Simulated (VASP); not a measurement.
# NbRh (Pmma) in VASP: single point with r2SCAN

Aim: the single point of NbRh with r2SCAN.

Everything below comes from runs of VASP 6.6.1. Logs are shortened: lines on timing, memory, paths and dates and some standing lists are left out, and cuts for length are marked.

## 1. The cell of the first run

It takes space group Pmma (No. 51, orthorhombic). The conventional cell has a = 4.569 Å, b = 2.815 Å, c = 4.892 Å, α = 90.00°, β = 90.00°, γ = 90.00°. Within 3.8 Å of Nb (site symmetry mm2) lie 8 Rh at 2.74 to 2.87 Å and 6 Nb at 2.81 to 3.72 Å. Rh (site symmetry mm2) has 8 Nb at 2.74 to 2.87 Å and 4 Rh at 2.81 to 2.94 Å within 3.6 Å.

## 2. Single point, r2SCAN

The input, POSCAR:

```
NbRh
1.0
    4.5690288242      0.0000000000      0.0000000000
    0.0000000000      2.8148048418      0.0000000000
    0.0000000000      0.0000000000      4.8916528947
Nb Rh
2 2
Direct
    0.2500000000      0.0000000000      0.1995234933
    0.7500000000      0.0000000000      0.8004765067
    0.2500000000      0.5000000000      0.6890241734
    0.7500000000      0.5000000000      0.3109758266
```

The input, INCAR.step1:

```
SYSTEM = NbRh
ALGO = Normal
EDIFF = 1E-4
ENCUT = 520
GGA = PE
ISMEAR = 0
LASPH = .True.
LCHARG = .False.
LREAL = .False.
LWAVE = .True.
NBANDS = 36
NELM = 80
PREC = Accurate
SIGMA = 0.1
```

The input, INCAR.step2:

```
SYSTEM = NbRh
ALGO = Normal
EDIFF = 1E-6
ENCUT = 520
ISIF = 2
ISMEAR = 0
ISTART = 1
LASPH = .True.
LCHARG = .False.
LMIXTAU = .True.
LREAL = .False.
LWAVE = .False.
METAGGA = R2SCAN
NBANDS = 36
NELM = 80
PREC = Accurate
SIGMA = 0.1
```

The input, KPOINTS:

```
k-points
0
Gamma
  8 12 8
  0 0 0
```

Potentials or basis: VASP PAW PBE potentials, release 64 (Nb_sv, Rh_pv).

Started as:

```console
$ cat potpaw_PBE.64/Nb_sv/POTCAR potpaw_PBE.64/Rh_pv/POTCAR > POTCAR
$ cp INCAR.step1 INCAR
$ mpirun -np 1 vasp_std > vasp.out
$ cp INCAR.step2 INCAR
$ mpirun -np 1 vasp_std > vasp.out
```

OUTCAR:

```text
SYSTEM = NbRh
   EDIFF = 1E-6
   ENCUT = 520
   ISIF = 2
   ISMEAR = 0
   ISTART = 1
   LASPH = .True.
   LREAL = .False.
   METAGGA = R2SCAN
   NELM = 80
   PREC = Accurate

 ion  position               nearest neighbor table
   1  0.250  0.000  0.200-   4 2.74   4 2.74   4 2.74   4 2.74   3 2.78   3 2.78   3 2.87   3 2.87
                             2 3.00   2 3.00
   2  0.750  0.000  0.800-   3 2.74   3 2.74   3 2.74   3 2.74   4 2.78   4 2.78   4 2.87   4 2.87
                             1 3.00   1 3.00
   3  0.250  0.500  0.689-   2 2.74   2 2.74   2 2.74   2 2.74   1 2.78   1 2.78   1 2.87   1 2.87
                             4 2.94   4 2.94
   4  0.750  0.500  0.311-   1 2.74   1 2.74   1 2.74   1 2.74   2 2.78   2 2.78   2 2.87   2 2.87
                             3 2.94   3 2.94

  LATTYP: Found a simple orthorhombic cell.
 ALAT       =     2.8148048418
 B/A-ratio  =     1.6232133597
 C/A-ratio  =     1.7378302119

  Lattice vectors:

 A1 = (   0.0000000000,  -2.8148048418,   0.0000000000)
 A2 = (   4.5690288242,   0.0000000000,   0.0000000000)
 A3 = (   0.0000000000,   0.0000000000,   4.8916528947)

Analysis of symmetry for initial positions (statically):
=====================================================================
 Subroutine PRICEL returns:
 Original cell was already a primitive cell.

 Routine SETGRP: Setting up the symmetry group for a
 simple orthorhombic supercell.

 Subroutine GETGRP returns: Found  8 space group operations
 (whereof  4 operations were pure point group operations)
 out of a pool of  8 trial point group operations.

The static configuration has the point symmetry C_2h.
 The point group associated with its full space group is D_2h.

Analysis of symmetry for dynamics (positions and initial velocities):
=====================================================================
 Subroutine PRICEL returns:
 Original cell was already a primitive cell.

 Routine SETGRP: Setting up the symmetry group for a
 simple orthorhombic supercell.

 Subroutine GETGRP returns: Found  8 space group operations
 (whereof  4 operations were pure point group operations)
 out of a pool of  8 trial point group operations.

The dynamic configuration has the point symmetry C_2h.
 The point group associated with its full space group is D_2h.

 Subroutine INISYM returns: Found  8 space group operations
 (whereof  4 operations are pure point group operations),
 and found     1 'primitive' translations

----------------------------------------------------------------------------------------

                                     Primitive cell

  volume of cell :      62.9112

  direct lattice vectors                    reciprocal lattice vectors
     4.569028824  0.000000000  0.000000000     0.218864892  0.000000000  0.000000000
     0.000000000  2.814804842  0.000000000     0.000000000  0.355264417  0.000000000
     0.000000000  0.000000000  4.891652895     0.000000000  0.000000000  0.204429877

  length of vectors
     4.569028824  2.814804842  4.891652895     0.218864892  0.355264417  0.204429877

  position of ions in fractional coordinates (direct lattice)
     0.250000000  0.000000000  0.199523493
     0.750000000  0.000000000  0.800476507
     0.250000000  0.500000000  0.689024173
     0.750000000  0.500000000  0.310975827

  ion indices of the primitive-cell ions
   primitive index   ion index
                 1           1
                 2           2
                 3           3
                 4           4

----------------------------------------------------------------------------------------

 KPOINTS: k-points

Automatic generation of k-mesh.
 Grid dimensions read from file:
 generate k-points for:    8   12    8

 Generating k-lattice:

  Cartesian coordinates                     Fractional coordinates (reciprocal lattice)
     0.027358111  0.000000000  0.000000000     0.125000000  0.000000000  0.000000000
     0.000000000  0.029605368  0.000000000     0.000000000  0.083333333  0.000000000
     0.000000000  0.000000000  0.025553735     0.000000000  0.000000000  0.125000000

  Length of vectors
     0.027358111  0.029605368  0.025553735

  Shift w.r.t. Gamma in fractional coordinates (k-lattice)
     0.000000000  0.000000000  0.000000000

 Subroutine IBZKPT returns following result:
 ===========================================

 Found    175 irreducible k-points:

 Following reciprocal coordinates:
            Coordinates               Weight
  0.000000  0.000000  0.000000      1.000000
  0.125000  0.000000  0.000000      2.000000
  0.250000  0.000000  0.000000      2.000000
  0.375000  0.000000  0.000000      2.000000
  0.500000  0.000000  0.000000      1.000000
  0.000000  0.083333  0.000000      2.000000
[... 16 lines left out ...]
  0.250000  0.333333  0.000000      4.000000
  0.375000  0.333333  0.000000      4.000000
 [... further k-points ...]
   k-points           NKPTS =    175   k-points in BZ     NKDIM =    175   number of bands    NBANDS=     36
   number of dos      NEDOS =    301   number of ions     NIONS =      4
   total plane-waves  NPLWV =  31104
   dimension x,y,z NGX =    36 NGY =   24 NGZ =   36
   dimension x,y,z NGXF=    72 NGYF=   48 NGZF=   72
   ions per type =               2   2
   NGX,Y,Z   is equivalent  to a cutoff of  13.10, 14.17, 12.23 a.u.
   NGXF,Y,Z  is equivalent  to a cutoff of  26.20, 28.35, 24.47 a.u.
 SYSTEM =  NbRh
   PREC   = accura    normal or accurate (medium, high low for compatibility)
   ISTART =      1    job   : 0-new  1-cont  2-samecut
   ICHARG =      0    charge: 1-file 2-atom 10-const
   ISPIN  =      1    spin polarized calculation?
   LNONCOLLINEAR =      F non collinear calculations
   LSORBIT =      F    spin-orbit coupling
   LASPH  =      T    aspherical Exc in radial PAW
   ENCUT  =  520.0 eV  38.22 Ry    6.18 a.u.   8.50  5.23  9.10*2*pi/ulx,y,z
   NELM   =     80;   NELMIN=  2; NELMDL=  0     # of ELM steps
   EDIFF  = 0.1E-05   stopping-criterion for ELM
   LREAL  =      F    real-space projection
   EDIFFG = 0.1E-04   stopping-criterion for IOM
   NSW    =      0    number of steps for IOM
   IBRION =     -1    ionic relax: 0-MD 1-quasi-New 2-CG
   NFREE  =      0    steps in history (QN), initial steepest desc. (CG)
   ISIF   =      2    stress and relaxation
   ISYM   =      2    0-nonsym 1-usesym 2-fastsym
   POTIM  = 0.5000    time-step for ionic-motion
   TEBEG  =    0.0;   TEEND  =   0.0 temperature during run
   PSTRESS=    0.0 pullay stress
   NELECT =      56.0000    total number of electrons
   NUPDOWN=      -1.0000    fix difference up-down
   EMIN   =  10.00;   EMAX   =-10.00  energy-range for DOS
   EFERMI =   0.00;   METHOD = LEGACY
   ISMEAR =     0;   SIGMA  =   0.10  broadening in eV -4-tet -1-fermi 0-gaus
   EFERMI_NEDOS =   21; number of points for ismear=-14 and -15
   IALGO  =     38    algorithm
   IMIX   =      4    mixing-type and parameters
     AMIX     =   0.40;   BMIX     =  1.00
     AMIX_MAG =   1.60;   BMIX_MAG =  1.00
  volume/ion in A,a.u.               =      15.73       106.14
  Fermi-wavevector in a.u.,A,eV,Ry     =   1.574810  2.975960 33.742820  2.480027
  Thomas-Fermi vector in A             =   2.675888
   LORBIT       =      0    0 simple, 1 ext, 2 COOP (PROOUT), +10 PAW based schemes
   METAGGA = R2SCAN    functional components
   LHFCALC =     F    Hartree Fock is set to
   AEXX    =    0.0000 exact exchange contribution
   IVDW    =     0    specifies the selected vdW correction
   LEPSILON=     F    determine dielectric tensor
   LRPA    =     F    only Hartree local field effects (RPA)
 non-spin polarized calculation
 Gauss-broadening in eV      SIGMA  =   0.10
  energy-cutoff  :      520.00
  volume of cell :       62.91
 maximum number of plane-waves:      1720
 NGX is ok and might be reduce to    36
   NGX = 17   NGY = 11   NGZ = 19

 number of electron      55.9999994 magnetization

 Free energy of the ion-electron system (eV)
  ---------------------------------------------------
  ext. energy  EPLUGINS =         0.00000000
  ---------------------------------------------------
  free energy    TOTEN  =       -99.68705475 eV

  energy without entropy =      -99.66706969  energy(sigma->0) =      -99.67706222

 E-fermi :  11.8470     XC(G=0): -14.3850

 val. band max:       11.8444535406   @ k =   0.0000   0.3333   0.1250
 cond. band min:      11.8504825145   @ k =   0.0000   0.2500   0.2500
 fundamental gap:      0.0060289739
 Fermi energy:        11.8469808965

 k-point     1 :       0.0000    0.0000    0.0000
  band No.  band energies     occupation
      1     -45.0548      2.00000
      2     -44.9868      2.00000
      3     -36.1597      2.00000
      4     -36.1000      2.00000
      5     -36.0550      2.00000
      6     -36.0329      2.00000
[... 28 lines left out ...]
     35      15.8713      0.00000
     36      16.1360      0.00000

 k-point     2 :       0.1250    0.0000    0.0000
  band No.  band energies     occupation
      1     -45.0527      2.00000
      2     -44.9898      2.00000
      3     -36.1561      2.00000
      4     -36.1048      2.00000
      5     -36.0500      2.00000
      6     -36.0334      2.00000
[... 28 lines left out ...]
     35      15.8862      0.00000
     36      15.9558      0.00000

 k-point     3 :       0.2500    0.0000    0.0000
  band No.  band energies     occupation
      1     -45.0464      2.00000
      2     -44.9983      2.00000
      3     -36.1473      2.00000
      4     -36.1138      2.00000
      5     -36.0412      2.00000
      6     -36.0342      2.00000
[... 28 lines left out ...]
     35      15.5410      0.00000
     36      15.6490      0.00000

 k-point     4 :       0.3750    0.0000    0.0000
  band No.  band energies     occupation
      1     -45.0365      2.00000
      2     -45.0105      2.00000
      3     -36.1372      2.00000
      4     -36.1218      2.00000
      5     -36.0353      2.00000
      6     -36.0342      2.00000
[... 28 lines left out ...]
     35      15.7036      0.00000
     36      15.8987      0.00000

 k-point     5 :       0.5000    0.0000    0.0000
  band No.  band energies     occupation
      1     -45.0239      2.00000
      2     -45.0239      2.00000
      3     -36.1289      2.00000
      4     -36.1289      2.00000
      5     -36.0337      2.00000
      6     -36.0337      2.00000
[... 655 lines left out ...]
 k-point    22 :       0.1250    0.3333    0.0000
  band No.  band energies     occupation
      1     -44.9536      2.00000
      2     -44.8896      2.00000
      3     -36.1308      2.00000
      4     -36.1246      2.00000
      5     -36.1119      2.00000
      6     -36.0791      2.00000
[... 28 lines left out ...]
     35      15.2938      0.00000
     36      19.6151      0.00000

 k-point    23 :       0.2500    0.3333    0.0000
  band No.  band energies     occupation
      1     -44.9461      2.00000
      2     -44.8971      2.00000
      3     -36.1265      2.00000
      4     -36.1244      2.00000
      5     -36.1147      2.00000
      6     -36.0891      2.00000
[... 28 lines left out ...]
     35      15.0731      0.00000
     36      18.1036      0.00000

 k-point    24 :       0.3750    0.3333    0.0000
  band No.  band energies     occupation
      1     -44.9348      2.00000
      2     -44.9084      2.00000
      3     -36.1236      2.00000
      4     -36.1198      2.00000
      5     -36.1182      2.00000
      6     -36.1002      2.00000
[... 28 lines left out ...]
     35      15.1690      0.00000
     36      16.6382      0.00000

 [... further k-points ...]

------------------------ aborting loop because EDIFF is reached ----------------------------------------

  FORCE on cell =-STRESS in cart. coord.  units (eV):
  Direction    XX          YY          ZZ          XY          YZ          ZX
  --------------------------------------------------------------------------------------
  -------------------------------------------------------------------------------------
  Total        0.1078021      0.1428954      0.0877988      0.0000000      0.0000000     -0.0000000
  in kB        2.7454271      3.6391598      2.2359984      0.0000000      0.0000000     -0.0000000
  external PRESSURE =       2.8735284 kB  Pullay stress =       0.0000000 kB

 VOLUME and BASIS-vectors are now :
 -----------------------------------------------------------------------------
  energy-cutoff  :      520.00
  volume of cell :       62.91
      direct lattice vectors                 reciprocal lattice vectors
     4.569028824  0.000000000  0.000000000     0.218864892  0.000000000  0.000000000
     0.000000000  2.814804842  0.000000000     0.000000000  0.355264417  0.000000000
     0.000000000  0.000000000  4.891652895     0.000000000  0.000000000  0.204429877

 POSITION                                       TOTAL-FORCE (eV/Angst)
 -----------------------------------------------------------------------------------
      1.14226      0.00000      0.97600         0.000000     -0.000000     -0.010419
      3.42677      0.00000      3.91565        -0.000000     -0.000000      0.010419
      1.14226      1.40740      3.37047         0.000000      0.000000      0.011783
      3.42677      1.40740      1.52119        -0.000000     -0.000000     -0.011783
 -----------------------------------------------------------------------------------
    total drift:                                0.000000     -0.000000      0.000000

  FREE ENERGIE OF THE ION-ELECTRON SYSTEM (eV)
  ---------------------------------------------------
  free  energy   TOTEN  =       -99.6870547497 eV

  energy  without entropy=      -99.6670696924  energy(sigma->0) =      -99.67706222
```

Run time: 6.1 min. Hardware: 1 thread of Intel Xeon 6975P-C (Granite Rapids), shared host; peak memory 0.43 GiB.

What came out:

```yaml
Free_energy: -99.6871 eV
Pressure: 0.3 GPa
Largest_force: 0.012 eV/Å
Band_gap_on_the_k_mesh: zero (bands 28 and 29 overlap by 2.62 eV)
```

Forces on the atoms (eV/Å):
```
Nb   0.000  0.000 -0.010
Nb   0.000  0.000  0.010
Rh   0.000  0.000  0.012
Rh   0.000  0.000 -0.012
```

Caveat: the PAW data sets were made with another functional, which shifts forces and pressure a little.
